None of the four levels run with VASP 6.6.1 brings the bulk modulus of magnesium within 6 % of experiment, though PBEsol fails by only a tenth of a percentage point. The target was a mean miss of 6 % or less, here on one quantity. A tighter one would test what static nuclei leave out, since warming to room temperature softens such a metal by a few per cent.

The reference value is quoted in "O adsorption and incipient oxidation of the Mg(0001) surface" (2003, arXiv:cond-mat/0307038), which took it from earlier work.

| quantity, as the paper describes it | measured | unit | conditions | method | source |
| --- | --- | --- | --- | --- | --- |
| bulk modulus: bulk modulus derived from measured elastic constants | 35.5 | GPa | – | from elastic constants | earlier work, as cited there |

The paper gives neither a temperature nor an error for it, so a miss of a tenth of a percentage point should not be read as a firm failure. From memory, magnesium has about 35 GPa at room temperature and 37 GPa near absolute zero, so this is probably a room-temperature value. Each computed modulus comes from an equation of state fitted to seven volumes.

| quantity | level | computed | measured | computed − measured | CPU time in min (processor) |
| --- | --- | --- | --- | --- | --- |
| bulk modulus (GPa) | PBE, coarse k mesh, 300 eV (equation of state) | 37.8 | 35.5 | +2.3 (+6.5 %) | 0.42 (EPYC 7R13) |
|  | LDA (equation of state) | 40.7 |  | +5.2 (+14.6 %) | 2.5 (Xeon 8375C) |
|  | PBEsol (equation of state) | 37.7 |  | +2.2 (+6.1 %) | 2.8 (Xeon 8375C) |
|  | PBE+D3(BJ) (equation of state) | 40.4 |  | +4.9 (+13.8 %) | 2.8 (EPYC 7R13) |

The climb starts with PBE on an 8×8×4 mesh at 300 eV, a first look whose seven points cost under half a CPU minute. It gives 37.8 GPa, 6.5 % too stiff. The paper's own GGA calculation gives 34.1 GPa, too soft but inside the target. How much of the excess here comes from the coarse settings, this rung alone cannot say.

The next rung tightens the settings to a 15×15×7 mesh and 600 eV, but LDA is expected to overbind. It does: 40.7 GPa, in a cell 7.7 % smaller than the measured one.

PBEsol should undo most of that contraction. The volume error falls to 3.2 % and the modulus to 37.7 GPa, still just outside the target and not distinguishable from the coarse PBE result.

PBE+D3(BJ) adds the dispersion that PBE lacks. The modulus rises to 40.4 GPa and the cell is 6.8 % too small. A pairwise attraction that ignores metallic screening would act in this way.

The run below is the central point of that last curve. `IVDW = 12` switches on the dispersion term, and `ISIF = 4` holds the volume while shape and atoms may relax. The modulus follows from the curvature of the energies in the closing table.

Input:

```
=== INCAR ===
SYSTEM = Mg
PREC = Accurate
ENCUT = 600
EDIFF = 1E-7
ISMEAR = 1
SIGMA = 0.1
LREAL = .False.
LASPH = .True.
NELM = 80
ALGO = Normal
ISIF = 4
LWAVE = .False.
LCHARG = .False.
GGA = PE
IVDW = 12
IBRION = 2
NSW = 40
EDIFFG = -0.01
=== KPOINTS ===
Automatic mesh
0
Gamma
  15 15 7
  0 0 0
=== POSCAR ===
Mg
1.0
    3.1548621749      0.0000000000      0.0000000000
   -1.5774310874      2.7321907889      0.0000000000
    0.0000000000      0.0000000000      5.0270847279
  Mg
     2
Direct
     0.3333333332999970    0.6666666667000030    0.2500000000000000
     0.6666666667000030    0.3333333332999970    0.7500000000000000
=== PAW datasets ===
Mg (PBE set)
[the cell comes from an earlier relaxation]
```

Run as:

```
mpirun -np 1 vasp_std > vasp.out
```

Output ([...] marks what is left out):

```
--- OSZICAR ---
N       E                     dE             d eps       ncg     rms          rms(c)
[...]
DAV:  10    -0.300033066307E+01    0.15866E-06   -0.47054E-09  1194   0.674E-04    0.103E-04
DAV:  11    -0.300033066099E+01    0.20785E-08   -0.45547E-10   930   0.201E-04
   1 F= -.36010697E+01 E0= -.36009142E+01  d E =-.360107E+01
--- OUTCAR ---
 The point group associated with its full space group is D_6h.
 Subroutine INISYM returns: Found 24 space group operations
 Found    108 irreducible k-points:
[...]
  in kB      -0.26161    -0.26161    -0.25377    -0.00000     0.00000     0.00000
  external pressure =       -0.26 kB  Pullay stress =        0.00 kB
[...]
 VOLUME and BASIS-vectors are now :
  energy-cutoff  :      600.00
  volume of cell :       43.33
      direct lattice vectors                 reciprocal lattice vectors
     3.154862175  0.000000000  0.000000000     0.316971058  0.183003325  0.000000000
    -1.577431087  2.732190789  0.000000000     0.000000000  0.366006651  0.000000000
     0.000000000  0.000000000  5.027084728     0.000000000  0.000000000  0.198922448
[...]
 POSITION                                       TOTAL-FORCE (eV/Angst)
     -0.00000      1.82146      1.25677        -0.000000      0.000000      0.000000
      1.57743      0.91073      3.77031         0.000000     -0.000000      0.000000
[...]
  FREE ENERGIE OF THE ION-ELECTRON SYSTEM (eV)
  free  energy   TOTEN  =        -3.6010696562 eV
  energy  without entropy=       -3.6006033121  energy(sigma->0) =       -3.60091421
[...]
 reached required accuracy - stopping structural energy minimisation
[...]
[table of the fit, gathered from the runs at each volume]
  V (A^3/cell)   E(sigma->0) (eV)   P (GPa)
      40.7320        -3.579557      2.80
      41.5986        -3.591851      1.76
      42.4653        -3.598799      0.82
      43.3319        -3.600914     -0.03
      44.1985        -3.598662     -0.79
      45.0652        -3.592466     -1.49
      45.9318        -3.582715     -2.11
```

Time: 28 s of wall time (27 s of CPU time) on 1 MPI rank of AMD EPYC 7R13 (Zen 3), shared host; peak memory 0.18 GiB.

That table also tests whether small cells explain the stiffness. Between its two largest volumes, both still smaller than the measured cell, the pressure falls from -1.49 to -2.11 GPa, a modulus of roughly 33 GPa, already below experiment. The contraction therefore more than accounts for this level's excess, and the pressure derivatives, near 4, imply the same for LDA and PBEsol. Part of the volume gap is thermal expansion, so a separate temperature correction cannot simply be added. Judged instead against the recalled 37 GPa, PBEsol and coarse PBE would pass, while the other two would be about 10 % high. Even that value still contains zero-point motion, which softens so light a metal, so the target for static nuclei lies somewhat higher and those two misses would shrink further.

One result looks wrong. The three fine-mesh cells have a c/a about 2 % below the measured 1.623, while such functionals, as I recall, usually come close to it. In the PBE+D3(BJ) run above the printed stress is small and almost isotropic, so at that level an unfinished relaxation is not to blame. The coarse PBE cell, with a = 3.180 and c = 5.211 Å, errs the other way: its c/a is about 1 % above the measured one, like the 1.64 of the paper's GGA. So large a swing makes the k mesh, at this small smearing, the first suspect, though cutoff and functional differ as well. An error there could easily decide a verdict as narrow as PBEsol's; repeating its curve on a denser mesh would show it.

The PBE equation of state and the AM05 and RPBE relaxations did not finish in time. Without the PBE curve, the effect of dispersion on the modulus cannot be separated from that of mesh and cutoff.

The setting these runs come nearest to isolating is the functional: at equal mesh and cutoff, going from LDA, which has its own PAW dataset, to PBEsol lowers the modulus by 3.0 GPa.

Results with r2SCAN are not shown here.
